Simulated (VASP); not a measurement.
# YSi2Ni2 (I4/mmm) in VASP: single point with PBE

Aim: the single point of YSi2Ni2 with PBE.

All numbers are computed with VASP 6.6.1; they aren't measurements. Logs are shortened: lines on timing, memory, paths and dates and some standing lists are left out, and cuts for length are marked.

## Step 1: Starting point

The structure is tetragonal, space group I4/mmm (No. 139). The conventional cell has a = 3.959 Å, b = 3.959 Å, c = 9.550 Å, α = 90.00°, β = 90.00°, γ = 90.00°. Y (site symmetry 4/mmm) has 8 Si at 3.06 Å and 8 Ni at 3.10 Å as nearest neighbours. Si (site symmetry 4mm) is surrounded by 4 Ni at 2.29 Å and 1 Si at 2.48 Å. Ni (site symmetry -4m2) is surrounded by 4 Si at 2.29 Å.

## Step 2: Single point, PBE, collinear spin, typed start

INCAR

```
PREC = Accurate ; ENCUT = 520
EDIFF = 1E-7 ; ISMEAR = 0
SIGMA = 0.1 ; LREAL = False
LASPH = True ; NELM = 150
ALGO = Fast ; ISIF = 2
LWAVE = False ; LCHARG = False
ISPIN = 2 ; MAGMOM = 0 0 0 2 2
LORBIT = 11 ; LMAXMIX = 4
GGA = PE ; NBANDS = 32
```

KPOINTS

```
regular mesh
0
Gamma
  6 6 6
```

POSCAR

```
YSi2Ni2
1.0
   -1.9795000000      1.9795000000      4.7750000000
    1.9795000000     -1.9795000000      4.7750000000
    1.9795000000      1.9795000000     -4.7750000000
Y Si Ni
1 2 2
Direct
    0.0000000000      0.0000000000      0.0000000000
    0.3700000000      0.3700000000      0.0000000000
    0.6300000000      0.6300000000      0.0000000000
    0.7500000000      0.2500000000      0.5000000000
    0.2500000000      0.7500000000      0.5000000000
```

Potentials or basis: VASP PAW PBE potentials, release 64 (Y_sv, Si, Ni).

Command:

```sh
$ cat potpaw_PBE.64/Y_sv/POTCAR potpaw_PBE.64/Si/POTCAR potpaw_PBE.64/Ni/POTCAR > POTCAR
$ mpirun -np 1 vasp_std > vasp.out
```

OUTCAR:

```text
PREC = Accurate
   ENCUT = 520
   EDIFF = 1E-7
   ISMEAR = 0
   LREAL = False
   LASPH = True
   NELM = 150
   ISIF = 2
   ISPIN = 2
   LORBIT = 11
   GGA = PE

 ion  position               nearest neighbor table
   1  0.000  0.000  0.000-   3 3.06   3 3.06   3 3.06   2 3.06   3 3.06   2 3.06   2 3.06   2 3.06
                             5 3.10   4 3.10   5 3.10   4 3.10   4 3.10   4 3.10   5 3.10   5 3.10
   2  0.370  0.370  0.000-   4 2.29   5 2.29   5 2.29   4 2.29   3 2.48   1 3.06   1 3.06   1 3.06
                             1 3.06   1 3.53
   3  0.630  0.630  0.000-   5 2.29   4 2.29   4 2.29   5 2.29   2 2.48   1 3.06   1 3.06   1 3.06
                             1 3.06   1 3.53
   4  0.750  0.250  0.500-   2 2.29   3 2.29   2 2.29   3 2.29   5 2.80   5 2.80   5 2.80   5 2.80
                             1 3.10   1 3.10   1 3.10   1 3.10
   5  0.250  0.750  0.500-   2 2.29   3 2.29   2 2.29   3 2.29   4 2.80   4 2.80   4 2.80   4 2.80
                             1 3.10   1 3.10   1 3.10   1 3.10

  LATTYP: Found a body centered tetragonal cell.
 ALAT       =     3.9590000000
 C/A-ratio  =     2.4122253094

  Lattice vectors:

 A1 = (  -1.9795000000,   1.9795000000,   4.7750000000)
 A2 = (   1.9795000000,  -1.9795000000,   4.7750000000)
 A3 = (   1.9795000000,   1.9795000000,  -4.7750000000)

Analysis of symmetry for initial positions (statically):
=====================================================================
 Subroutine PRICEL returns:
 Original cell was already a primitive cell.

 Routine SETGRP: Setting up the symmetry group for a
 body centered tetragonal supercell.

 Subroutine GETGRP returns: Found 16 space group operations
 (whereof 16 operations were pure point group operations)
 out of a pool of 16 trial point group operations.

The static configuration has the point symmetry D_4h.

Analysis of symmetry for dynamics (positions and initial velocities):
=====================================================================
 Subroutine PRICEL returns:
 Original cell was already a primitive cell.

 Routine SETGRP: Setting up the symmetry group for a
 body centered tetragonal supercell.

 Subroutine GETGRP returns: Found 16 space group operations
 (whereof 16 operations were pure point group operations)
 out of a pool of 16 trial point group operations.

The dynamic configuration has the point symmetry D_4h.

Analysis of structural, dynamic, and magnetic symmetry:
=====================================================================
 Subroutine PRICEL returns:
 Original cell was already a primitive cell.

 Routine SETGRP: Setting up the symmetry group for a
 body centered tetragonal supercell.

 Subroutine GETGRP returns: Found 16 space group operations
 (whereof 16 operations were pure point group operations)
 out of a pool of 16 trial point group operations.

The overall configuration has the point symmetry D_4h.

 Subroutine INISYM returns: Found 16 space group operations
 (whereof 16 operations are pure point group operations),
 and found     1 'primitive' translations

----------------------------------------------------------------------------------------

                                     Primitive cell

  volume of cell :      74.8418

  direct lattice vectors                    reciprocal lattice vectors
    -1.979500000  1.979500000  4.775000000     0.000000000  0.252589038  0.104712042
     1.979500000 -1.979500000  4.775000000     0.252589038  0.000000000  0.104712042
     1.979500000  1.979500000 -4.775000000     0.252589038  0.252589038  0.000000000

  length of vectors
     5.535112058  5.535112058  5.535112058     0.273433417  0.273433417  0.357214843

  position of ions in fractional coordinates (direct lattice)
     0.000000000  0.000000000  0.000000000
     0.370000000  0.370000000  0.000000000
     0.630000000  0.630000000  0.000000000
     0.750000000  0.250000000  0.500000000
     0.250000000  0.750000000  0.500000000

  ion indices of the primitive-cell ions
   primitive index   ion index
                 1           1
                 2           2
                 3           3
                 4           4
                 5           5

[... 54 lines left out ...]
   number of dos      NEDOS =    301   number of ions     NIONS =      5
   total plane-waves  NPLWV =  74088
   dimension x,y,z NGX =    42 NGY =   42 NGZ =   42
   dimension x,y,z NGXF=    84 NGYF=   84 NGZF=   84
   ions per type =               1   2   2
   NGX,Y,Z   is equivalent  to a cutoff of  12.61, 12.61, 12.61 a.u.
   NGXF,Y,Z  is equivalent  to a cutoff of  25.23, 25.23, 25.23 a.u.
 SYSTEM =  unknown system
   PREC   = accura    normal or accurate (medium, high low for compatibility)
   ISTART =      0    job   : 0-new  1-cont  2-samecut
   ICHARG =      2    charge: 1-file 2-atom 10-const
   ISPIN  =      2    spin polarized calculation?
   LNONCOLLINEAR =      F non collinear calculations
   LSORBIT =      F    spin-orbit coupling
   LASPH  =      T    aspherical Exc in radial PAW
   ENCUT  =  520.0 eV  38.22 Ry    6.18 a.u.  10.29 10.29 10.29*2*pi/ulx,y,z
   NELM   =    150;   NELMIN=  2; NELMDL= -5     # of ELM steps
   EDIFF  = 0.1E-06   stopping-criterion for ELM
   LREAL  =      F    real-space projection
   EDIFFG = 0.1E-05   stopping-criterion for IOM
   NSW    =      0    number of steps for IOM
   IBRION =     -1    ionic relax: 0-MD 1-quasi-New 2-CG
   NFREE  =      0    steps in history (QN), initial steepest desc. (CG)
   ISIF   =      2    stress and relaxation
   ISYM   =      2    0-nonsym 1-usesym 2-fastsym
   POTIM  = 0.5000    time-step for ionic-motion
   TEBEG  =    0.0;   TEEND  =   0.0 temperature during run
   PSTRESS=    0.0 pullay stress
   NELECT =      39.0000    total number of electrons
   NUPDOWN=      -1.0000    fix difference up-down
   EMIN   =  10.00;   EMAX   =-10.00  energy-range for DOS
   EFERMI =   0.00;   METHOD = LEGACY
   ISMEAR =     0;   SIGMA  =   0.10  broadening in eV -4-tet -1-fermi 0-gaus
   EFERMI_NEDOS =   21; number of points for ismear=-14 and -15
   IALGO  =     68    algorithm
   IMIX   =      4    mixing-type and parameters
     AMIX     =   0.40;   BMIX     =  1.00
     AMIX_MAG =   1.60;   BMIX_MAG =  1.00
  volume/ion in A,a.u.               =      14.97       101.01
  Fermi-wavevector in a.u.,A,eV,Ry     =   1.317392  2.489509 23.613194  1.735521
  Thomas-Fermi vector in A             =   2.447436
   LORBIT       =     11    0 simple, 1 ext, 2 COOP (PROOUT), +10 PAW based schemes
   GGA     = PE    functional components
   LHFCALC =     F    Hartree Fock is set to
   AEXX    =    0.0000 exact exchange contribution
   IVDW    =     0    specifies the selected vdW correction
   LEPSILON=     F    determine dielectric tensor
   LRPA    =     F    only Hartree local field effects (RPA)
 spin polarized calculation
 RMM-DIIS sequential band-by-band and
 Gauss-broadening in eV      SIGMA  =   0.10
  energy-cutoff  :      520.00
  volume of cell :       74.84
 maximum number of plane-waves:      2049
 NGX is ok and might be reduce to    42
   NGX = 21   NGY = 21   NGZ = 21

 number of electron      39.0000011 magnetization       0.0001571

 number of electron      39.0000011 magnetization      -0.0000916

 Free energy of the ion-electron system (eV)
  ---------------------------------------------------
  ext. energy  EPLUGINS =         0.00000000
  ---------------------------------------------------
  free energy    TOTEN  =       -32.53671924 eV

  energy without entropy =      -32.52290680  energy(sigma->0) =      -32.52981302

 E-fermi :   7.8270     XC(G=0): -11.5607

 val. band max:        7.8209817255   @ k =  -0.3333  -0.3333   0.1667
 cond. band min:       7.8416412794   @ k =   0.3333   0.0000   0.0000
 fundamental gap:      0.0206595539
 Fermi energy:         7.8270372385

 spin component 1

 k-point     1 :       0.0000    0.0000    0.0000
  band No.  band energies     occupation
      1     -34.2800      1.00000
      2     -14.3398      1.00000
      3     -14.2700      1.00000
      4     -14.2700      1.00000
      5      -3.1567      1.00000
      6       1.2363      1.00000
[... 805 lines left out ...]
     30      15.3255      0.00000
     31      15.5085      0.00000

 [... further k-points ...]

 spin component 2

 k-point     1 :       0.0000    0.0000    0.0000
  band No.  band energies     occupation
      1     -34.2800      1.00000
      2     -14.3398      1.00000
      3     -14.2700      1.00000
      4     -14.2700      1.00000
      5      -3.1567      1.00000
      6       1.2363      1.00000
[... 805 lines left out ...]
     30      15.3255      0.00000
     31      15.5084      0.00000

 [... further k-points ...]

 [bands above 31 left out]

------------------------ aborting loop because EDIFF is reached ----------------------------------------

  FORCE on cell =-STRESS in cart. coord.  units (eV):
  Direction    XX          YY          ZZ          XY          YZ          ZX
  --------------------------------------------------------------------------------------
  -------------------------------------------------------------------------------------
  Total        0.9424370      0.9424370     -0.0974230      0.0000000     -0.0000000      0.0000000
  in kB       20.1752317     20.1752317     -2.0855847      0.0000000     -0.0000000      0.0000000
  external PRESSURE =      12.7549596 kB  Pullay stress =       0.0000000 kB

 VOLUME and BASIS-vectors are now :
 -----------------------------------------------------------------------------
  energy-cutoff  :      520.00
  volume of cell :       74.84
      direct lattice vectors                 reciprocal lattice vectors
    -1.979500000  1.979500000  4.775000000     0.000000000  0.252589038  0.104712042
     1.979500000 -1.979500000  4.775000000     0.252589038  0.000000000  0.104712042
     1.979500000  1.979500000 -4.775000000     0.252589038  0.252589038  0.000000000

 POSITION                                       TOTAL-FORCE (eV/Angst)
 -----------------------------------------------------------------------------------
      0.00000      0.00000      0.00000        -0.000000     -0.000000      0.000000
      0.00000      0.00000      3.53350         0.000000      0.000000      0.449398
      0.00000      0.00000      6.01650        -0.000000     -0.000000     -0.449398
     -0.00000      1.97950      2.38750        -0.000000     -0.000000      0.000000
      1.97950     -0.00000      2.38750        -0.000000     -0.000000      0.000000
 -----------------------------------------------------------------------------------
    total drift:                               -0.000000     -0.000000      0.000000

  FREE ENERGIE OF THE ION-ELECTRON SYSTEM (eV)
  ---------------------------------------------------
  free  energy   TOTEN  =       -32.5367192375 eV

  energy  without entropy=      -32.5229067969  energy(sigma->0) =      -32.52981302

 total charge

# of ion       s       p       d       f       tot
--------------------------------------------------
    1        2.167   6.379   1.019   0.040   9.604
    2        0.752   0.922   0.000   0.000   1.674
    3        0.752   0.922   0.000   0.000   1.674
    4        0.496   0.573   8.435   0.000   9.504
    5        0.496   0.573   8.435   0.000   9.504
--------------------------------------------------
tot          4.664   9.369  17.888   0.040  31.961

 magnetization (x)

# of ion       s       p       d       f       tot
--------------------------------------------------
    1        0.000  -0.000   0.000  -0.000   0.000
    2       -0.000  -0.000   0.000   0.000  -0.000
    3       -0.000  -0.000   0.000   0.000  -0.000
    4       -0.000   0.000  -0.000   0.000  -0.000
    5       -0.000   0.000  -0.000   0.000  -0.000
--------------------------------------------------
tot         -0.000  -0.000  -0.000  -0.000  -0.000
```

Run time: 7.3 min. Hardware: 1 thread of Intel Xeon Platinum 8488C (Sapphire Rapids), shared host; peak memory 0.4 GiB.

What came out:

| Quantity | Value |
| --- | --- |
| Free energy | -32.5367 eV |
| Pressure | 1.3 GPa |
| Largest force | 0.449 eV/Å |
| Band gap on the k mesh | none (metal or under the smearing width) |
| Net moment | 0.00 μB per cell |
| Valence electrons inside the program's atomic spheres | Y 9.60; Si 1.67; Ni 9.50 |

Forces on the atoms (eV/Å):
```
Y    0.000  0.000  0.000
Si   0.000  0.000  0.449
Si   0.000  0.000 -0.449
Ni   0.000  0.000  0.000
Ni   0.000  0.000  0.000
```

Stress tensor (GPa, compression positive):
```
 2.02  0.00  0.00
 0.00  2.02  0.00
 0.00  0.00 -0.21
```

Caveat: the k mesh is coarse (spacing up to 0.37 Å⁻¹), so the values aren't converged; the starting moments collapsed, and a magnetic state may lie lower.
